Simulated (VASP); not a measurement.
# EuMnSbF: interstitial N from one void to a neighbouring one, part 5 of 5

Wanted: the minimum-energy path in EuMnSbF for this move: interstitial N from one void to a neighbouring one. The start is a cell from a database of measured crystal structures.

VASP 6.6.1, plane waves and PAW; the level of theory is named at each step.

Still holding for the runs below: The data set Eu_2 holds the 4f electrons frozen in the core, so no f bands or f moments appear. The magnetic state follows from one typed start and may not be the lowest.

So far. Step 3 (Relax the host again, on a new basis): The start already met the threshold, so nothing moved. Step 4 (Relax the start): The run ended after 17 ionic steps, 1.867 eV below its first step, once the forces on the free atoms met EDIFFG = -0.05.

### Step 5. Relax the end (continued)

Level of this step: PBE, spin-polarised from a ferromagnetic start, 4f electrons in the core; plane waves and PAW (Eu_2, Sb, Mn, F, N) (VASP).

OUTCAR, selected parts (step 5):

```text
   NELECT =     113.0000    total number of electrons

 E-fermi :   5.4857

 spin component 1
 k-point     1 :       0.0000    0.0000    0.2500
  band No.  band energies     occupation
    ...
     59       4.5273      1.00000
     60       5.1469      1.00318
     61       5.1700      1.00562
     62       5.1791      1.00692
     63       5.2903      1.03462
     64       6.8122     -0.00000
     65       6.8219     -0.00000
     66       7.1692     -0.00000
     67       7.6799     -0.00000
     68       7.7025     -0.00000
    ...

 k-point     2 :       0.3333    0.0000    0.2500
  band No.  band energies     occupation
    ...
     59       4.5434      1.00000
     60       5.1981      1.01035
     61       5.2082      1.01259
     62       5.3682      0.98571
     63       5.4677      0.60080
     64       5.7466     -0.01686
     65       6.0846     -0.00000
     66       6.9856     -0.00000
     67       7.3712     -0.00000
     68       7.4262     -0.00000
    ...

  Total       -1.1469839     -1.3643636     -3.3690607     -0.0954520      0.0110491     -0.0058625
  in kB       -5.7981636     -6.8970480    -17.0310713     -0.4825232      0.0558549     -0.0296360
  external PRESSURE =      -9.9087610 kB  Pullay stress =       0.0000000 kB

 POSITION                                       TOTAL-FORCE (eV/Angst)
 -----------------------------------------------------------------------------------
      0.00103      2.06102      8.12042         0.003387     -0.001099     -0.008595
      0.00128      6.18108      8.12201         0.000388      0.000511     -0.006048
     -2.05803      4.12128      1.29042        -0.001028     -0.001695     -0.017066
      2.06080      4.12065      1.27257         0.000974      0.000844      0.026482
     -2.05734      4.12013      6.60483         0.001344      0.006011     -0.003664
      2.06152      4.12005      5.99059        -0.002372      0.004095      0.045803
      0.00160      2.06012      2.96029         0.000859      0.003394     -0.024980
      0.00281      6.18104      2.94998        -0.011477     -0.007733      0.018946
     -2.05541      5.90534      4.56258        -0.001270      0.011584      0.023422
     -2.05921      2.33649      4.56383        -0.007461     -0.014398      0.017710
     -3.84442      4.11861      4.57749        -0.013708     -0.002882     -0.001008
     -0.27181      4.12235      4.57525         0.017956      0.005001      0.002118
      4.07719      4.12323      0.00368         0.006550     -0.008966     -0.024368
      0.04390      4.11947      0.00334         0.000143      0.003585     -0.020585
      2.05911      2.10353      0.00462         0.006069     -0.000303     -0.024642
      2.06290      6.13756      0.00383        -0.006296      0.005072     -0.020884
     -2.05888      4.12122      3.76191         0.005944     -0.003022      0.017360
 -----------------------------------------------------------------------------------
    total drift:                               -0.002822     -0.001475      0.026188

  FREE ENERGIE OF THE ION-ELECTRON SYSTEM (eV)
  ---------------------------------------------------
  free  energy   TOTEN  =      -104.6151148675 eV

  energy  without entropy=     -104.6192704600  energy(sigma->0) =     -104.61650007

 magnetization (x)
# of ion       s       p       d       tot
------------------------------------------
    1        0.002  -0.004   0.001  -0.001
    2        0.002  -0.003   0.001  -0.000
    3        0.012   0.014   0.016   0.042
    4       -0.003  -0.021  -0.016  -0.040
    5       -0.002  -0.086   0.004  -0.084
    6       -0.005  -0.081   0.008  -0.077
    7       -0.004  -0.077   0.007  -0.074
    8       -0.004  -0.077   0.007  -0.074
    9        0.022   0.027   2.530   2.579
   10        0.022   0.027   2.528   2.578
   11        0.022   0.028   2.550   2.600
   12        0.022   0.028   2.551   2.600
   13        0.001   0.001   0.000   0.001
   14        0.001   0.001   0.000   0.001
   15        0.001   0.001   0.000   0.001
   16        0.001   0.001   0.000   0.001
   17        0.004  -0.024   0.000  -0.019
--------------------------------------------------
tot          0.091  -0.244  10.188  10.035

[... 6 parts as in an earlier step ...]

[... 14 further parts left out ...]
```

CONTCAR:

```
Eu4Mn4Sb4NF4
   1.00000000000000
     4.1195781734999999    4.1195781734999999    0.0000000000000000
    -4.1195781734999999    4.1195781734999999    0.0000000000000000
     0.0000000000000000    0.0000000000000000    9.3377438453000003
  Eu              Sb              Mn              F               N
     4     4     4     4     1
Direct
     0.2502743245376494    0.2500251352862128    0.8696336061377001
     0.7503630288724077    0.7500519335718472    0.8698040310123163
     0.2504202805278112    0.7499932022695960    0.1381937552920675
     0.7502529231086932    0.2500077756993703    0.1362820479261894
     0.2503636201858820    0.7497700554221125    0.7073259578597249
     0.7502671922763372    0.2498479388460728    0.6415458014059520
     0.2502345778738685    0.2498461910011826    0.3170243718999605
     0.7505442367684413    0.7498616780929960    0.3159197180805118
     0.4672725434432578    0.9662085604686071    0.4886167666635812
     0.0336533861539756    0.5335129782221316    0.4887506294723626
     0.0332791845436831    0.9664868133370664    0.4902139361730813
     0.4673464009451832    0.5333264281200878    0.4899732844538949
     0.9952976625678317    0.0055882216483899    0.0003945812508032
     0.5053142088610934    0.4946589027340031    0.0003572016125212
     0.5052273778689769    0.0053914714219773    0.0004950830667007
     0.9953025932899411    0.4945484415824131    0.0004101898584324
     0.2503097826749770    0.7500897796759495    0.4028712434342060
```

Relaxation path (22 of 30):

```csv
step,energy less that of the first step (eV),largest force (eV/Å)
1,0.0000,3.0060
2,-0.6154,1.7871
4,-1.1792,1.8018
5,-1.2026,1.6617
7,-1.6048,1.1545
8,-1.8270,0.7720
9,-1.8514,0.7026
11,-1.8904,0.1607
12,-1.8924,0.1983
13,-1.9065,0.1496
15,-1.9232,0.1630
16,-1.9244,0.1948
18,-1.9325,0.2009
19,-1.9389,0.1301
20,-1.9460,0.1595
22,-1.9532,0.1302
23,-1.9546,0.1242
24,-1.9544,0.1233
26,-1.9549,0.0954
27,-1.9550,0.0978
29,-1.9550,0.0984
30,-1.9569,0.0460
```

The atoms that moved most (Å):

```csv
atom,dx,dy,dz,length
Mn10,0.003,0.286,-0.121,0.310
Sb6,-0.003,-0.015,-0.304,0.305
Mn12,-0.289,-0.011,-0.081,0.301
Sb5,0.025,-0.003,0.286,0.287
Mn11,0.271,0.032,-0.067,0.281
Mn9,-0.014,-0.267,-0.077,0.278
N17,-0.006,0.015,0.243,0.244
Sb8,0.019,-0.013,-0.065,0.069
```

Final coordinates:

```xyz
17
Lattice="4.1196 4.1196 0.0000 -4.1196 4.1196 0.0000 0.0000 0.0000 9.3377" Properties=species:S:1:pos:R:3 pbc="T T T"
Eu    0.0010    2.0610    8.1204
Eu    0.0013    6.1811    8.1220
Eu   -2.0580    4.1213    1.2904
Eu    2.0608    4.1207    1.2726
Sb   -2.0573    4.1201    6.6048
Sb    2.0615    4.1201    5.9906
Sb    0.0016    2.0601    2.9603
Sb    0.0028    6.1810    2.9500
Mn    2.0642    1.7858    4.5626
Mn   -2.0592    2.3365    4.5638
Mn    0.2752   -0.0010    4.5775
Mn   -0.2718    4.1223    4.5752
F    -0.0424    0.0036    0.0037
F     0.0439    4.1195    0.0033
F     2.0591    2.1035    0.0046
F    -2.0567    2.0180    0.0038
N    -2.0589    4.1212    3.7619
```

Numbers from this step:

```yaml
electronic_cycles: 530
free_energy_toten: -104.6151 eV
energy_at_zero_smearing: -104.6165 eV
fermi_energy: 5.486 eV
moment_of_the_cell_from_the_last_line_of_the_log: 10.63 μB
```

Spin moment in the PAW sphere by atom:

```csv
atom,spin moment in the PAW sphere (μB)
Eu1,0.00
Eu2,0.00
Eu3,0.04
Eu4,-0.04
Sb5,-0.08
Sb6,-0.08
Sb7,-0.07
Sb8,-0.07
Mn9,2.58
Mn10,2.58
Mn11,2.60
Mn12,2.60
F13,0.00
F14,0.00
F15,0.00
F16,0.00
N17,-0.02
```

The run ended after 30 ionic steps, 1.957 eV below its first step, once the forces on the free atoms met EDIFFG = -0.05.

### Step 6. Nudged elastic band

Images on a straight line between the ends relax across the path, while springs keep them spaced along it.

INCAR

```
SYSTEM = Eu4Mn4Sb4NF4
PREC = Normal
ENCUT = 400
EDIFF = 1E-05
NELM = 120
ISMEAR = 1
SIGMA = 0.15
LREAL = Auto
ALGO = Fast
GGA = PE
NBANDS = 92
ISPIN = 2
MAGMOM = 0 0 0 0 0 0 0 0 4 4 4 4 0 0 0 0 0
LASPH = .TRUE.
LMAXMIX = 6
LWAVE = .FALSE.
LCHARG = .FALSE.
IMAGES = 3
SPRING = -5
IBRION = 3
POTIM = 0.15
NSW = 60
EDIFFG = -0.05
ISYM = 0
ISIF = 0
SMASS = 1
```

POSCAR

```
Eu4Mn4Sb4NF4
1.0
    4.1195781735      4.1195781735      0.0000000000
   -4.1195781735      4.1195781735      0.0000000000
    0.0000000000      0.0000000000      9.3377438453
Eu Sb Mn F N
4 4 4 4 1
Direct
    0.2479859314      0.2513966002      0.8588145172
    0.7478132768      0.7516509730      0.8640950108
    0.2480401187      0.7517475201      0.1314179879
    0.7478863047      0.2515270861      0.1314275471
    0.2452666005      0.7462391275      0.6834052444
    0.7533408006      0.2542963914      0.6833210054
    0.2432259261      0.2566269980      0.2947060452
    0.7560591349      0.7426065589      0.3533199957
    0.4753975853      0.0240516616      0.5087825348
    0.0344490993      0.4649899938      0.5132777434
    0.0297129128      0.0310364749      0.5081008222
    0.4685302792      0.4697076989      0.5083925382
    0.9944801389      0.9971485706      0.9995889961
    0.5023438482      0.5050149960      0.9995246409
    0.5017867953      0.9977642232      0.0005325604
    0.9938401380      0.5056962114      0.9989724234
    0.2527045144      0.2469748382      0.5904408846
```

KPOINTS

```
Automatic mesh
0
Monkhorst-Pack
3 3 2
0 0 0
```

00/POSCAR

```
Eu4Mn4Sb4NF4
1.0
    4.1195781735      4.1195781735      0.0000000000
   -4.1195781735      4.1195781735      0.0000000000
    0.0000000000      0.0000000000      9.3377438453
Eu Sb Mn F N
4 4 4 4 1
Direct
    0.2479859314      0.2513966002      0.8588145172
    0.7478132768      0.7516509730      0.8640950108
    0.2480401187      0.7517475201      0.1314179879
    0.7478863047      0.2515270861      0.1314275471
    0.2452666005      0.7462391275      0.6834052444
    0.7533408006      0.2542963914      0.6833210054
    0.2432259261      0.2566269980      0.2947060452
    0.7560591349      0.7426065589      0.3533199957
    0.4753975853      0.0240516616      0.5087825348
    0.0344490993      0.4649899938      0.5132777434
    0.0297129128      0.0310364749      0.5081008222
    0.4685302792      0.4697076989      0.5083925382
    0.9944801389      0.9971485706      0.9995889961
    0.5023438482      0.5050149960      0.9995246409
    0.5017867953      0.9977642232      0.0005325604
    0.9938401380      0.5056962114      0.9989724234
    0.2527045144      0.2469748382      0.5904408846
```

01/POSCAR

```
Eu4Mn4Sb4NF4
1.0
    4.1195781735      4.1195781735      0.0000000000
   -4.1195781735      4.1195781735      0.0000000000
    0.0000000000      0.0000000000      9.3377438453
Eu Sb Mn F N
4 4 4 4 1
Direct
    0.2485580297      0.2510537340      0.8615192894
    0.7484507148      0.7512512132      0.8655222658
    0.2486351592      0.7513089406      0.1331119298
    0.7484779593      0.2511472585      0.1326411723
    0.2465408554      0.7471218595      0.6893854228
    0.7525723985      0.2531842782      0.6728772044
    0.2449780890      0.2549317962      0.3002856269
    0.7546804104      0.7444203387      0.3439699263
    0.4733663248      0.0095908863      0.5037410928
    0.0342501710      0.4821207399      0.5071459649
    0.0306044807      0.0148990595      0.5036291007
    0.4682343096      0.4856123812      0.5037877248
    0.9946845198      0.9992584834      0.9997903924
    0.5030864384      0.5024259727      0.9997327811
    0.5026469410      0.9996710352      0.0005231911
    0.9942057518      0.5029092690      0.9993318650
    0.2521058315      0.1227535736      0.5435484743
```

02/POSCAR

```
Eu4Mn4Sb4NF4
1.0
    4.1195781735      4.1195781735      0.0000000000
   -4.1195781735      4.1195781735      0.0000000000
    0.0000000000      0.0000000000      9.3377438453
Eu Sb Mn F N
4 4 4 4 1
Direct
    0.2491301280      0.2507108677      0.8642240616
    0.7490881528      0.7508514533      0.8669495209
    0.2492301996      0.7508703612      0.1348058716
    0.7490696139      0.2507674309      0.1338547975
    0.2478151104      0.7480045914      0.6953656012
    0.7518039965      0.2520721651      0.6624334034
    0.2467302520      0.2532365945      0.3058652086
    0.7533016858      0.7462341185      0.3346198569
    0.4713350644     -0.0048698890      0.4986996508
    0.0340512428      0.4992514860      0.5010141864
    0.0314960487     -0.0012383559      0.4991573792
    0.4679383400      0.5015170635      0.4991829114
    0.9948889008      1.0013683961      0.9999917887
    0.5038290286      0.4998369494      0.9999409212
    0.5035070866      1.0015778473      0.0005138218
    0.9945713656      0.5001223265      0.9996913066
    0.2515071486     -0.0014676910      0.4966560640
```

03/POSCAR

```
Eu4Mn4Sb4NF4
1.0
    4.1195781735      4.1195781735      0.0000000000
   -4.1195781735      4.1195781735      0.0000000000
    0.0000000000      0.0000000000      9.3377438453
Eu Sb Mn F N
4 4 4 4 1
Direct
    0.2497022262      0.2503680015      0.8669288339
    0.7497255909      0.7504516934      0.8683767760
    0.2498252400      0.7504317818      0.1364998134
    0.7496612685      0.2503876033      0.1350684227
    0.2490893653      0.7488873234      0.7013457795
    0.7510355944      0.2509600520      0.6519896024
    0.2484824150      0.2515413928      0.3114447902
    0.7519229613      0.7480478983      0.3252697875
    0.4693038039     -0.0193306642      0.4936582087
    0.0338523145      0.5163822321      0.4948824080
    0.0323876166     -0.0173757713      0.4946856577
    0.4676423705      0.5174217458      0.4945780979
    0.9950932817      1.0034783089      1.0001931850
    0.5045716187      0.4972479260      1.0001490614
    0.5043672322      1.0034846594      0.0005044524
    0.9949369795      0.4973353840      1.0000507483
    0.2509084656     -0.1256889557      0.4497636537
```

04/POSCAR

```
Eu4Mn4Sb4NF4
1.0
    4.1195781735      4.1195781735      0.0000000000
   -4.1195781735      4.1195781735      0.0000000000
    0.0000000000      0.0000000000      9.3377438453
Eu Sb Mn F N
4 4 4 4 1
Direct
    0.2502743245      0.2500251353      0.8696336061
    0.7503630289      0.7500519336      0.8698040310
    0.2504202805      0.7499932023      0.1381937553
    0.7502529231      0.2500077757      0.1362820479
    0.2503636202      0.7497700554      0.7073259579
    0.7502671923      0.2498479388      0.6415458014
    0.2502345779      0.2498461910      0.3170243719
    0.7505442368      0.7498616781      0.3159197181
    0.4672725434     -0.0337914395      0.4886167667
    0.0336533862      0.5335129782      0.4887506295
    0.0332791845     -0.0335131867      0.4902139362
    0.4673464009      0.5333264281      0.4899732845
    0.9952976626      1.0055882216      1.0003945813
    0.5053142089      0.4946589027      1.0003572016
    0.5052273779      1.0053914714      0.0004950831
    0.9953025933      0.4945484416      1.0004101899
    0.2503097827     -0.2499102203      0.4028712434
```

The projector-augmented-wave data sets are Eu_2, Sb, Mn, F and N (PBE family, release 64).

Command:

```console
> mpirun -np 3 vasp_std
```

The program printed:

```text
[banner, memory and clock lines left out]
running    3 mpi-ranks, on    1 nodes
 each image running on    1 cores
[...]
01/POSCAR found :  5 types and      17 ions
 LDA part: xc-table for (Slater+PW92), standard interpolation
[...]
00/POSCAR found :  5 types and      17 ions
[...]
04/POSCAR found :  5 types and      17 ions
 POSCAR, INCAR and KPOINTS ok, starting setup
[...]
entering main loop
       N       E                     dE             d eps       ncg     rms          rms(c)
DAV:   1     0.123397242213E+04    0.12340E+04   -0.32522E+04  3408   0.958E+02
DAV:   2     0.166509919013E+03   -0.10675E+04   -0.98953E+03  4184   0.393E+02
DAV:   3    -0.814189525417E+02   -0.24793E+03   -0.23279E+03  5812   0.173E+02
DAV:   4    -0.109468172599E+03   -0.28049E+02   -0.27303E+02  5744   0.718E+01
[...]
RMM:  32    -0.100398863327E+03   -0.10498E-03   -0.24460E-04  3544   0.532E-02    0.408E-02
RMM:  33    -0.100398893996E+03   -0.30668E-04   -0.64546E-05  3001   0.382E-02    0.189E-02
RMM:  34    -0.100398899681E+03   -0.56854E-05   -0.33870E-05  2734   0.312E-02
   1 F= -.10039890E+03 E0= -.10040384E+03  d E =-.100399E+03  mag=     5.1899
[... from here on, the cycles between the ionic steps are left out ...]
   2 F= -.10303113E+03 E0= -.10303353E+03  d E =-.263223E+01  mag=     7.3844
   3 F= -.10296062E+03 E0= -.10295994E+03  d E =0.705104E-01  mag=     7.8017
   5 F= -.10316964E+03 E0= -.10316761E+03  d E =-.121531E+00  mag=     8.1694
   7 F= -.10327855E+03 E0= -.10327691E+03  d E =-.448643E-01  mag=     8.2798
   9 F= -.10335642E+03 E0= -.10335528E+03  d E =-.357324E-01  mag=     8.5066
  11 F= -.10340667E+03 E0= -.10340599E+03  d E =-.222110E-01  mag=     8.5943
  13 F= -.10343923E+03 E0= -.10343928E+03  d E =-.147007E-01  mag=     8.6861
  15 F= -.10346273E+03 E0= -.10346365E+03  d E =-.109451E-01  mag=     8.7531
  17 F= -.10347879E+03 E0= -.10347960E+03  d E =-.759044E-02  mag=     8.7272
  19 F= -.10349142E+03 E0= -.10349302E+03  d E =-.595175E-02  mag=     8.7786
  21 F= -.10349942E+03 E0= -.10350051E+03  d E =-.391410E-02  mag=     8.7186
  23 F= -.10350542E+03 E0= -.10350716E+03  d E =-.284677E-02  mag=     8.7603
  25 F= -.10350846E+03 E0= -.10350959E+03  d E =-.656145E-03  mag=     8.6976
[...]
hard stop encountered!  aborting job ...
[...]
|     The electronic self-consistency was not achieved in the given           |
[...]
soft stop encountered!  aborting job ...
  26 F= -.10351014E+03 E0= -.10351152E+03  d E =0.416650E-02  mag=     8.7007
 deleting file STOPCAR
```

The job ended after 2.2 h (3 MPI ranks of Intel Xeon Platinum 8259CL at 2.50GHz (Skylake/Cascade Lake), shared host; peak memory 1.2 GiB).

The run was stopped at its time limit, so it gives no result of its own.

### Step 7. Results

```json
{
  "result": "none"
}
```

In words: The session ends without its result: «nudged elastic band» met its time limit.

[Lines on the potential files, build, host, timing and source positions are cut from VASP's logs without a mark.]

[Logs are printed without paths, hosts, clocks, repeated set-up lines and the standing remarks that a program may print on its own settings, such as how far it seeks lower states.]

[Hosts, paths, dates, database ids (printed as entryN), source tags and the programs' standing remarks are cut or masked in the printed files.]

[Runs that stopped without an error message from VASP are left out.]
